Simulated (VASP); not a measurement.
# BW2 (I4/mcm) in VASP: further runs

Runs on BW2. Level: r2SCAN. Tasks: relaxation of the atoms.

Program: VASP 6.6.1. These are calculated values, not measurements. Logs are shortened: lines on timing, memory, paths and dates and some standing lists are left out, and cuts for length are marked.

## (1) The cell of the first run

Symmetry: I4/mcm, No. 140, tetragonal system. Conventional cell: a = 5.452 Å, b = 5.452 Å, c = 4.658 Å, α = 90.00°, β = 90.00°, γ = 90.00°. B (site symmetry 422) has 2 B at 2.33 Å and 8 W at 2.33 Å within 3.1 Å. Within 3.1 Å of W (site symmetry m2m) lie 4 B at 2.33 Å and 11 W at 2.62 to 2.98 Å.

## (2) Relaxation of the atoms, r2SCAN

Contents of POSCAR:

```
BW2
1.0
   -2.7257994600      2.7257994600      2.3292112100
    2.7257994600     -2.7257994600      2.3292112100
    2.7257994600      2.7257994600     -2.3292112100
B W
2 4
Direct
    0.2500000000      0.2500000000      0.0000000000
    0.7500000000      0.7500000000      0.0000000000
    0.6700771500      0.1700771500      0.8401543100
    0.1700771500      0.3299228500      0.5000000000
    0.3299228500      0.8299228500      0.1598456900
    0.8299228500      0.6700771500      0.5000000000
```

Contents of INCAR.step1:

```
ALGO = Normal ; EDIFF = 1E-4
ENCUT = 520 ; GGA = PE
ISMEAR = -1 ; KPAR = 4
LASPH = T ; LCHARG = F
LREAL = F ; LWAVE = T
NELM = 80 ; PREC = Accurate
SIGMA = 0.1
```

Contents of INCAR.step2:

```
ALGO = Normal ; EDIFF = 1E-7
EDIFFG = -0.01 ; ENCUT = 520
IBRION = 2 ; ISIF = 2
ISMEAR = -1 ; ISTART = 1
KPAR = 4 ; LASPH = T
LCHARG = F ; LMIXTAU = T
LREAL = F ; LWAVE = F
METAGGA = R2SCAN ; NELM = 80
NSW = 50 ; PREC = Accurate
SIGMA = 0.1
```

Contents of KPOINTS:

```
k-points
0
Gamma
  9 9 9
```

Potentials or basis: VASP PAW PBE potentials, release 64 (B, W_sv).

On the command line:

```console
cat potpaw_PBE.64/B/POTCAR potpaw_PBE.64/W_sv/POTCAR > POTCAR
cp INCAR.step1 INCAR
mpirun -np 4 vasp_std > vasp.out
cp INCAR.step2 INCAR
mpirun -np 4 vasp_std > vasp.out
```

OUTCAR:

```text
EDIFF = 1E-7
   EDIFFG = -0.01
   ENCUT = 520
   IBRION = 2
   ISIF = 2
   ISMEAR = -1
   ISTART = 1
   LASPH = T
   LREAL = F
   METAGGA = R2SCAN
   NELM = 80
   NSW = 50
   PREC = Accurate

 ion  position               nearest neighbor table
   1  0.250  0.250  0.000-   3 2.33   5 2.33   6 2.33   6 2.33   4 2.33   4 2.33   5 2.33   3 2.33

   2  0.750  0.750  0.000-   3 2.33   5 2.33   4 2.33   4 2.33   6 2.33   6 2.33   3 2.33   5 2.33

   3  0.670  0.170  0.840-   1 2.33   2 2.33   1 2.33   2 2.33   5 2.62   5 2.64   5 2.64   4 2.86
                             6 2.86   6 2.86   4 2.86   4 2.98   6 2.98   6 2.98   4 2.98
   4  0.170  0.330  0.500-   2 2.33   2 2.33   1 2.33   1 2.33   6 2.62   6 2.64   6 2.64   5 2.86
                             3 2.86   5 2.86   3 2.86   3 2.98   5 2.98   5 2.98   3 2.98
   5  0.330  0.830  0.160-   1 2.33   2 2.33   1 2.33   2 2.33   3 2.62   3 2.64   3 2.64   6 2.86
                             4 2.86   6 2.86   4 2.86   6 2.98   4 2.98   4 2.98   6 2.98
   6  0.830  0.670  0.500-   1 2.33   1 2.33   2 2.33   2 2.33   4 2.62   4 2.64   4 2.64   5 2.86
                             3 2.86   5 2.86   3 2.86   3 2.98   5 2.98   3 2.98   5 2.98

  LATTYP: Found a body centered tetragonal cell.
 ALAT       =     5.4515989200
 C/A-ratio  =     0.8545057126

  Lattice vectors:

 A1 = (  -2.7257994600,   2.7257994600,   2.3292112100)
 A2 = (   2.7257994600,  -2.7257994600,   2.3292112100)
 A3 = (   2.7257994600,   2.7257994600,  -2.3292112100)

Analysis of symmetry for initial positions (statically):
=====================================================================
 Subroutine PRICEL returns:
 Original cell was already a primitive cell.

 Routine SETGRP: Setting up the symmetry group for a
 body centered tetragonal supercell.

 Subroutine GETGRP returns: Found 16 space group operations
 (whereof  8 operations were pure point group operations)
 out of a pool of 16 trial point group operations.

The static configuration has the point symmetry C_4h.
 The point group associated with its full space group is D_4h.

Analysis of symmetry for dynamics (positions and initial velocities):
=====================================================================
 Subroutine PRICEL returns:
 Original cell was already a primitive cell.

 Routine SETGRP: Setting up the symmetry group for a
 body centered tetragonal supercell.

 Subroutine GETGRP returns: Found 16 space group operations
 (whereof  8 operations were pure point group operations)
 out of a pool of 16 trial point group operations.

The dynamic configuration has the point symmetry C_4h.
 The point group associated with its full space group is D_4h.

 Subroutine INISYM returns: Found 16 space group operations
 (whereof  8 operations are pure point group operations),
 and found     1 'primitive' translations

----------------------------------------------------------------------------------------

                                     Primitive cell

  volume of cell :      69.2240

  direct lattice vectors                    reciprocal lattice vectors
    -2.725799460  2.725799460  2.329211210     0.000000000  0.183432423  0.214664947
     2.725799460 -2.725799460  2.329211210     0.183432423  0.000000000  0.214664947
     2.725799460  2.725799460 -2.329211210     0.183432423  0.183432423  0.000000000

  length of vectors
     4.503908331  4.503908331  4.503908331     0.282362344  0.282362344  0.259412621

  position of ions in fractional coordinates (direct lattice)
     0.250000000  0.250000000  0.000000000
     0.750000000  0.750000000  0.000000000
     0.670077150  0.170077150  0.840154310
     0.170077150  0.329922850  0.500000000
     0.329922850  0.829922850  0.159845690
     0.829922850  0.670077150  0.500000000

  ion indices of the primitive-cell ions
   primitive index   ion index
                 1           1
                 2           2
                 3           3
                 4           4
                 5           5
                 6           6

----------------------------------------------------------------------------------------

 KPOINTS: k-points

Automatic generation of k-mesh.
 Grid dimensions read from file:
 generate k-points for:    9    9    9

 Generating k-lattice:

  Cartesian coordinates                     Fractional coordinates (reciprocal lattice)
     0.000000000  0.020381380  0.023851661     0.111111111  0.000000000 -0.000000000
     0.020381380  0.000000000  0.023851661     0.000000000  0.111111111 -0.000000000
     0.020381380  0.020381380  0.000000000     0.000000000  0.000000000  0.111111111

  Length of vectors
     0.031373594  0.031373594  0.028823625

  Shift w.r.t. Gamma in fractional coordinates (k-lattice)
     0.000000000  0.000000000  0.000000000

 Subroutine IBZKPT returns following result:
 ===========================================

 Found     75 irreducible k-points:

 Following reciprocal coordinates:
            Coordinates               Weight
  0.000000  0.000000  0.000000      1.000000
  0.111111  0.000000  0.000000      8.000000
  0.222222 -0.000000  0.000000      8.000000
  0.333333 -0.000000  0.000000      8.000000
  0.444444 -0.000000  0.000000      8.000000
  0.111111  0.111111  0.000000      8.000000
[... 16 lines left out ...]
 -0.333333  0.333333  0.000000      4.000000
  0.444444  0.444444  0.000000      8.000000
 [... further k-points ...]
   k-points           NKPTS =     75   k-points in BZ     NKDIM =     75   number of bands    NBANDS=     37
   number of dos      NEDOS =    301   number of ions     NIONS =      6
   total plane-waves  NPLWV =  46656
   dimension x,y,z NGX =    36 NGY =   36 NGZ =   36
   dimension x,y,z NGXF=    72 NGYF=   72 NGZF=   72
   ions per type =               2   4
   NGX,Y,Z   is equivalent  to a cutoff of  13.29, 13.29, 13.29 a.u.
   NGXF,Y,Z  is equivalent  to a cutoff of  26.58, 26.58, 26.58 a.u.
 SYSTEM =  unknown system
   PREC   = accura    normal or accurate (medium, high low for compatibility)
   ISTART =      1    job   : 0-new  1-cont  2-samecut
   ICHARG =      0    charge: 1-file 2-atom 10-const
   ISPIN  =      1    spin polarized calculation?
   LNONCOLLINEAR =      F non collinear calculations
   LSORBIT =      F    spin-orbit coupling
   LASPH  =      T    aspherical Exc in radial PAW
   ENCUT  =  520.0 eV  38.22 Ry    6.18 a.u.   8.37  8.37  8.37*2*pi/ulx,y,z
   NELM   =     80;   NELMIN=  2; NELMDL=  0     # of ELM steps
   EDIFF  = 0.1E-06   stopping-criterion for ELM
   LREAL  =      F    real-space projection
   EDIFFG = -.1E-01   stopping-criterion for IOM
   NSW    =     50    number of steps for IOM
   IBRION =      2    ionic relax: 0-MD 1-quasi-New 2-CG
   NFREE  =      1    steps in history (QN), initial steepest desc. (CG)
   ISIF   =      2    stress and relaxation
   ISYM   =      2    0-nonsym 1-usesym 2-fastsym
   POTIM  = 0.5000    time-step for ionic-motion
   TEBEG  =    0.0;   TEEND  =   0.0 temperature during run
   PSTRESS=    0.0 pullay stress
   NELECT =      62.0000    total number of electrons
   NUPDOWN=      -1.0000    fix difference up-down
   EMIN   =  10.00;   EMAX   =-10.00  energy-range for DOS
   EFERMI =   0.00;   METHOD = LEGACY
   ISMEAR =    -1;   SIGMA  =   0.10  broadening in eV -4-tet -1-fermi 0-gaus
   EFERMI_NEDOS =   21; number of points for ismear=-14 and -15
   IALGO  =     38    algorithm
   IMIX   =      4    mixing-type and parameters
     AMIX     =   0.40;   BMIX     =  1.00
     AMIX_MAG =   1.60;   BMIX_MAG =  1.00
  volume/ion in A,a.u.               =      11.54        77.86
  Fermi-wavevector in a.u.,A,eV,Ry     =   1.578047  2.982076 33.881653  2.490231
  Thomas-Fermi vector in A             =   2.678637
   LORBIT       =      0    0 simple, 1 ext, 2 COOP (PROOUT), +10 PAW based schemes
   METAGGA = R2SCAN    functional components
   LHFCALC =     F    Hartree Fock is set to
   AEXX    =    0.0000 exact exchange contribution
   IVDW    =     0    specifies the selected vdW correction
   LEPSILON=     F    determine dielectric tensor
   LRPA    =     F    only Hartree local field effects (RPA)
 conjugate gradient relaxation of ions
 non-spin polarized calculation
  energy-cutoff  :      520.00
  volume of cell :       69.22
 maximum number of plane-waves:      1886
 NGX is ok and might be reduce to    36
   NGX = 17   NGY = 17   NGZ = 17

--------------------------------------- Ionic step        1  -------------------------------------------

 number of electron      62.0000000 magnetization

 Free energy of the ion-electron system (eV)
  ---------------------------------------------------
  ext. energy  EPLUGINS =         0.00000000
  ---------------------------------------------------
  free energy    TOTEN  =      -221.34096876 eV

  energy without entropy =     -221.24507208  energy(sigma->0) =     -221.29302042

------------------------ aborting loop because EDIFF is reached ----------------------------------------

  FORCE on cell =-STRESS in cart. coord.  units (eV):
  Direction    XX          YY          ZZ          XY          YZ          ZX
  --------------------------------------------------------------------------------------
  -------------------------------------------------------------------------------------
  Total       10.9047547     10.9047547     11.2238714      0.0000000      0.0000000      0.0000000
  in kB      252.3886491    252.3886491    259.7745496      0.0000000      0.0000000      0.0000000
  external PRESSURE =     254.8506160 kB  Pullay stress =       0.0000000 kB
[... 65 lines left out ...]
  energy  without entropy=     -221.2461933034  energy(sigma->0) =     -221.29389092

--------------------------------------- Ionic step        3  -------------------------------------------

 number of electron      62.0000000 magnetization

 Free energy of the ion-electron system (eV)
  ---------------------------------------------------
  ext. energy  EPLUGINS =         0.00000000
  ---------------------------------------------------
  free energy    TOTEN  =      -221.34209588 eV

  energy without entropy =     -221.24652595  energy(sigma->0) =     -221.29431092

 E-fermi :  12.2868     XC(G=0): -15.3478

 val. band max:       12.2828582767   @ k =   0.0000   0.0000   0.0000
 cond. band min:      12.2966096170   @ k =  -0.1111   0.3333   0.1111
 fundamental gap:      0.0137513403
 Fermi energy:        12.2867973979

 k-point     1 :       0.0000    0.0000    0.0000
  band No.  band energies     occupation
      1     -63.7756      2.00000
      2     -63.6477      2.00000
      3     -63.5461      2.00000
      4     -63.5461      2.00000
      5     -27.8592      2.00000
      6     -27.7857      2.00000
[... 949 lines left out ...]
     36      16.3900      0.00000
     37      16.4547      0.00000

 [... further k-points ...]

------------------------ aborting loop because EDIFF is reached ----------------------------------------

  FORCE on cell =-STRESS in cart. coord.  units (eV):
  Direction    XX          YY          ZZ          XY          YZ          ZX
  --------------------------------------------------------------------------------------
  -------------------------------------------------------------------------------------
  Total       10.9130829     10.9130829     11.1128499      0.0000000      0.0000000      0.0000000
  in kB      252.5814038    252.5814038    257.2049763      0.0000000      0.0000000      0.0000000
  external PRESSURE =     254.1225946 kB  Pullay stress =       0.0000000 kB
[... 21 lines left out ...]
  FREE ENERGIE OF THE ION-ELECTRON SYSTEM (eV)
  ---------------------------------------------------
  free  energy   TOTEN  =      -221.3420958828 eV

  energy  without entropy=     -221.2465259525  energy(sigma->0) =     -221.29431092

 reached required accuracy - stopping structural energy minimisation
```

It took 8.7 min on 4 MPI ranks of Intel Xeon Platinum 8375C at 2.90GHz (Ice Lake), shared host; peak memory 0.32 GiB.

What came out:

- Free energy: -221.3421 eV
- Energy gained by relaxing: 0.2 meV/atom
- Ionic steps: 3
- Pressure after relaxing: 25.4 GPa
- Band gap on the k mesh: zero (bands 31 and 32 overlap by 1.27 eV)

The path:
| step | energy change (eV) | largest force (eV/Å) | pressure (GPa) |
| --- | --- | --- | --- |
| 1 | 0.0000 | 0.1394 | 25.49 |
| 2 | -0.0006 | 0.0943 | 25.38 |
| 3 | -0.0011 | 0.0000 | 25.41 |

Final structure:
```cif
data_structure
_symmetry_space_group_name_H-M 'P 1'
_symmetry_Int_Tables_number 1
_cell_length_a 4.5039
_cell_length_b 4.5039
_cell_length_c 4.5039
_cell_angle_alpha 105.512
_cell_angle_beta 105.512
_cell_angle_gamma 117.717
_cell_volume 69.22
loop_
_atom_site_label
_atom_site_type_symbol
_atom_site_fract_x
_atom_site_fract_y
_atom_site_fract_z
_atom_site_occupancy
B1 B 0.25000 0.25000 0.00000 1
B2 B 0.75000 0.75000 0.00000 1
W1 W 0.66955 0.16955 0.83911 1
W2 W 0.16955 0.33045 0.50000 1
W3 W 0.33045 0.83045 0.16089 1
W4 W 0.83045 0.66955 0.50000 1
```

Levels at points of the mesh, in eV from the Fermi level:
```csv
k point,band 28,band 29,band 30,band 31,band 32,band 33,band 34,band 35
"(0.00, 0.00, 0.00)",-3.08,-1.73,-1.25,0.00,0.95,0.95,1.67,2.72
```

Caveat: the PAW data sets were made with another functional, which shifts forces and pressure a little; spin-orbit coupling is left out, which moves the levels of the heavy elements.

[end of part 1 of 2]
